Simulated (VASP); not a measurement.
# Li (Im-3m) in VASP: a series of runs, part 2 of 2

VASP 6.6.1. Earlier steps stand in the parts before.

## 5. Single point, PBEsol (volume scaled by 1.04)

Contents of INCAR:

```
  PREC = Accurate
  ENCUT = 520
  EDIFF = 1E-6
  ISMEAR = -1
  SIGMA = 0.08
  LREAL = F
  LASPH = T
  NELM = 60
  ALGO = Normal
  ISIF = 2
  LWAVE = F
  LCHARG = F
  GGA = PS
  NBANDS = 8
```

Contents of KPOINTS:

```
Automatic mesh
0
Gamma
  15 15 15
```

Contents of POSCAR:

```
Li
1.0
   -1.7730289567      1.7730289567      1.7730289567
    1.7730289567     -1.7730289567      1.7730289567
    1.7730289567      1.7730289567     -1.7730289567
Li
1
Direct
    0.0000000000      0.0000000000      0.0000000000
```

Potentials or basis: VASP PAW PBE potentials, release 64 (Li_sv).

Started as:

```bash
$ cat potpaw_PBE.64/Li_sv/POTCAR > POTCAR
$ mpirun -np 1 vasp_std > vasp.out
```

OUTCAR:

```text
PREC = Accurate
   ENCUT = 520
   EDIFF = 1E-6
   ISMEAR = -1
   LREAL = F
   LASPH = T
   NELM = 60
   ISIF = 2
   GGA = PS

 ion  position               nearest neighbor table
   1  0.000  0.000  0.000-

  LATTYP: Found a body centered cubic cell.
 ALAT       =     3.5460579134

  Lattice vectors:

 A1 = (  -1.7730289567,   1.7730289567,   1.7730289567)
 A2 = (   1.7730289567,  -1.7730289567,   1.7730289567)
 A3 = (   1.7730289567,   1.7730289567,  -1.7730289567)

Analysis of symmetry for initial positions (statically):
=====================================================================
 Subroutine PRICEL returns:
 Original cell was already a primitive cell.

 Routine SETGRP: Setting up the symmetry group for a
 body centered cubic supercell.

 Subroutine GETGRP returns: Found 48 space group operations
 (whereof 48 operations were pure point group operations)
 out of a pool of 48 trial point group operations.

The static configuration has the point symmetry O_h .

Analysis of symmetry for dynamics (positions and initial velocities):
=====================================================================
 Subroutine PRICEL returns:
 Original cell was already a primitive cell.

 Routine SETGRP: Setting up the symmetry group for a
 body centered cubic supercell.

 Subroutine GETGRP returns: Found 48 space group operations
 (whereof 48 operations were pure point group operations)
 out of a pool of 48 trial point group operations.

The dynamic configuration has the point symmetry O_h .

 Subroutine INISYM returns: Found 48 space group operations
 (whereof 48 operations are pure point group operations),
 and found     1 'primitive' translations

----------------------------------------------------------------------------------------

                                     Primitive cell

  volume of cell :      22.2950

  direct lattice vectors                    reciprocal lattice vectors
    -1.773028957  1.773028957  1.773028957     0.000000000  0.282003291  0.282003291
     1.773028957 -1.773028957  1.773028957     0.282003291  0.000000000  0.282003291
     1.773028957  1.773028957 -1.773028957     0.282003291  0.282003291  0.000000000

  length of vectors
     3.070976236  3.070976236  3.070976236     0.398812878  0.398812878  0.398812878

  position of ions in fractional coordinates (direct lattice)
     0.000000000  0.000000000  0.000000000

  ion indices of the primitive-cell ions
   primitive index   ion index
                 1           1

----------------------------------------------------------------------------------------

 KPOINTS: Automatic mesh

Automatic generation of k-mesh.
 Grid dimensions read from file:
 generate k-points for:   15   15   15

 Generating k-lattice:

  Cartesian coordinates                     Fractional coordinates (reciprocal lattice)
     0.000000000  0.018800219  0.018800219     0.066666667  0.000000000  0.000000000
     0.018800219  0.000000000  0.018800219     0.000000000  0.066666667  0.000000000
     0.018800219  0.018800219  0.000000000     0.000000000  0.000000000  0.066666667

  Length of vectors
     0.026587525  0.026587525  0.026587525

  Shift w.r.t. Gamma in fractional coordinates (k-lattice)
     0.000000000  0.000000000  0.000000000

 Subroutine IBZKPT returns following result:
 ===========================================

 Found    120 irreducible k-points:

 Following reciprocal coordinates:
            Coordinates               Weight
  0.000000  0.000000  0.000000      1.000000
  0.066667  0.000000  0.000000     12.000000
  0.133333  0.000000  0.000000     12.000000
  0.200000  0.000000  0.000000     12.000000
  0.266667  0.000000  0.000000     12.000000
  0.333333  0.000000  0.000000     12.000000
[... 16 lines left out ...]
  0.333333  0.200000 -0.000000     48.000000
  0.400000  0.200000  0.000000     24.000000
 [... further k-points ...]
   k-points           NKPTS =    120   k-points in BZ     NKDIM =    120   number of bands    NBANDS=      8
   number of dos      NEDOS =    301   number of ions     NIONS =      1
   total plane-waves  NPLWV =  13824
   dimension x,y,z NGX =    24 NGY =   24 NGZ =   24
   dimension x,y,z NGXF=    48 NGYF=   48 NGZF=   48
   ions per type =               1
   NGX,Y,Z   is equivalent  to a cutoff of  12.99, 12.99, 12.99 a.u.
   NGXF,Y,Z  is equivalent  to a cutoff of  25.98, 25.98, 25.98 a.u.
 SYSTEM =  unknown system
   PREC   = accura    normal or accurate (medium, high low for compatibility)
   ISTART =      0    job   : 0-new  1-cont  2-samecut
   ICHARG =      2    charge: 1-file 2-atom 10-const
   ISPIN  =      1    spin polarized calculation?
   LNONCOLLINEAR =      F non collinear calculations
   LSORBIT =      F    spin-orbit coupling
   LASPH  =      T    aspherical Exc in radial PAW
   ENCUT  =  520.0 eV  38.22 Ry    6.18 a.u.   5.71  5.71  5.71*2*pi/ulx,y,z
   NELM   =     60;   NELMIN=  2; NELMDL= -5     # of ELM steps
   EDIFF  = 0.1E-05   stopping-criterion for ELM
   LREAL  =      F    real-space projection
   EDIFFG = 0.1E-04   stopping-criterion for IOM
   NSW    =      0    number of steps for IOM
   IBRION =     -1    ionic relax: 0-MD 1-quasi-New 2-CG
   NFREE  =      0    steps in history (QN), initial steepest desc. (CG)
   ISIF   =      2    stress and relaxation
   ISYM   =      2    0-nonsym 1-usesym 2-fastsym
   POTIM  = 0.5000    time-step for ionic-motion
   TEBEG  =    0.0;   TEEND  =   0.0 temperature during run
   PSTRESS=    0.0 pullay stress
   NELECT =       3.0000    total number of electrons
   NUPDOWN=      -1.0000    fix difference up-down
   EMIN   =  10.00;   EMAX   =-10.00  energy-range for DOS
   EFERMI =   0.00;   METHOD = LEGACY
   ISMEAR =    -1;   SIGMA  =   0.08  broadening in eV -4-tet -1-fermi 0-gaus
   EFERMI_NEDOS =   21; number of points for ismear=-14 and -15
   IALGO  =     38    algorithm
   IMIX   =      4    mixing-type and parameters
     AMIX     =   0.40;   BMIX     =  1.00
     AMIX_MAG =   1.60;   BMIX_MAG =  1.00
  volume/ion in A,a.u.               =      22.30       150.45
  Fermi-wavevector in a.u.,A,eV,Ry     =   0.838905  1.585300  9.575257  0.703762
  Thomas-Fermi vector in A             =   1.953036
   LORBIT       =      0    0 simple, 1 ext, 2 COOP (PROOUT), +10 PAW based schemes
   GGA     = PS    functional components
   LHFCALC =     F    Hartree Fock is set to
   AEXX    =    0.0000 exact exchange contribution
   IVDW    =     0    specifies the selected vdW correction
   LEPSILON=     F    determine dielectric tensor
   LRPA    =     F    only Hartree local field effects (RPA)
 non-spin polarized calculation
  energy-cutoff  :      520.00
  volume of cell :       22.30
 maximum number of plane-waves:       618
   NGX = 11   NGY = 11   NGZ = 11

 number of electron       2.9999998 magnetization

 Free energy of the ion-electron system (eV)
  ---------------------------------------------------
  ext. energy  EPLUGINS =         0.00000000
  ---------------------------------------------------
  free energy    TOTEN  =        -1.96316202 eV

  energy without entropy =       -1.95197953  energy(sigma->0) =       -1.95757077

 E-fermi :   0.4015     XC(G=0):  -6.7895

 val. band max:        0.3344079429   @ k =  -0.3333   0.3333   0.2667
 cond. band min:       0.4178228208   @ k =   0.2000   0.2000   0.1333
 fundamental gap:      0.0834148779
 Fermi energy:         0.4014838096

 k-point     1 :       0.0000    0.0000    0.0000
  band No.  band energies     occupation
      1     -45.7062      2.00000
      2      -3.0552      2.00000
      3      14.0527      0.00000
      4      14.0527      0.00000
      5      14.0528      0.00000
      6      18.5764      0.00000
      7      18.5764      0.00000
      8      18.5764      0.00000

 k-point     2 :       0.0667    0.0000    0.0000
  band No.  band energies     occupation
      1     -45.7056      2.00000
      2      -2.9742      2.00000
      3      13.5172      0.00000
      4      13.6604      0.00000
      5      13.9176      0.00000
      6      17.4185      0.00000
      7      17.5995      0.00000
      8      18.7958      0.00000
[... 221 lines left out ...]
 k-point    23 :       0.3333    0.2000   -0.0000
  band No.  band energies     occupation
      1     -45.6916      2.00000
      2       0.8015      0.01338
      3       4.1079      0.00000
      4       7.3042      0.00000
      5      10.4843      0.00000
      6      16.5415      0.00000
      7      17.8518      0.00000
      8      20.6642      0.00000

 k-point    24 :       0.4000    0.2000    0.0000
  band No.  band energies     occupation
      1     -45.6911      2.00000
      2       1.3445      0.00002
      3       3.3960      0.00000
      4       7.1958      0.00000
      5      10.4082      0.00000
      6      16.5429      0.00000
      7      18.1889      0.00000
      8      20.2836      0.00000

 [... further k-points ...]
[... 5 lines left out ...]
  --------------------------------------------------------------------------------------
  -------------------------------------------------------------------------------------
  Total       -0.1659350     -0.1659350     -0.1659350      0.0000000     -0.0000000      0.0000000
  in kB      -11.9245264    -11.9245264    -11.9245264      0.0000000     -0.0000000      0.0000000
  external PRESSURE =     -11.9245264 kB  Pullay stress =       0.0000000 kB

 VOLUME and BASIS-vectors are now :
 -----------------------------------------------------------------------------
  energy-cutoff  :      520.00
  volume of cell :       22.30
      direct lattice vectors                 reciprocal lattice vectors
    -1.773028957  1.773028957  1.773028957     0.000000000  0.282003291  0.282003291
     1.773028957 -1.773028957  1.773028957     0.282003291  0.000000000  0.282003291
     1.773028957  1.773028957 -1.773028957     0.282003291  0.282003291  0.000000000

 POSITION                                       TOTAL-FORCE (eV/Angst)
 -----------------------------------------------------------------------------------
      0.00000      0.00000      0.00000        -0.000000      0.000000     -0.000000
 -----------------------------------------------------------------------------------
    total drift:                               -0.000000     -0.000000      0.000000

  FREE ENERGIE OF THE ION-ELECTRON SYSTEM (eV)
  ---------------------------------------------------
  free  energy   TOTEN  =        -1.9631620201 eV

  energy  without entropy=       -1.9519795291  energy(sigma->0) =       -1.95757077
```

It took 33 s on 1 thread of AMD EPYC 7R13, shared host; peak memory 0.11 GiB.

Results:

| Property | Result |
| --- | --- |
| Free energy | -1.9632 eV |
| Band gap on the k mesh | none (metal or under the smearing width) |

Levels at points of the mesh, in eV from the Fermi level:
| k point | band 1 | band 2 | band 3 | band 4 |
| --- | --- | --- | --- | --- |
| (0.00, 0.00, 0.00) | -46.11 | -3.46 | 13.65 | 13.65 |

Caveat: the cutoff is under 1.25 times the usual one of these potentials, so pressure, stress and relaxed cells hold a basis-set (Pulay) error; the PAW data sets were made with another functional, which shifts forces and pressure a little.

## 6. Overview

| cell | gap on the mesh (eV) |
| --- | --- |
| volume scaled by 0.94 | none |
| volume scaled by 0.98 | none |
| volume scaled by 1.01 | none |
| volume scaled by 1.04 | none |

Alike in all rows: task single point; level PBEsol; potentials or basis VASP PAW PBE potentials, release 64 (Li_sv); no spin polarisation; k mesh 15 × 15 × 15; cutoff (eV) 520; smearing fermi-dirac 0.08 eV.

Caveats: the cutoff is under 1.25 times the usual one of these potentials, so pressure, stress and relaxed cells hold a basis-set (Pulay) error; the PAW data sets were made with another functional, which shifts forces and pressure a little.

Total energies depend on the potentials used, so only differences within one code and one set of settings carry meaning.
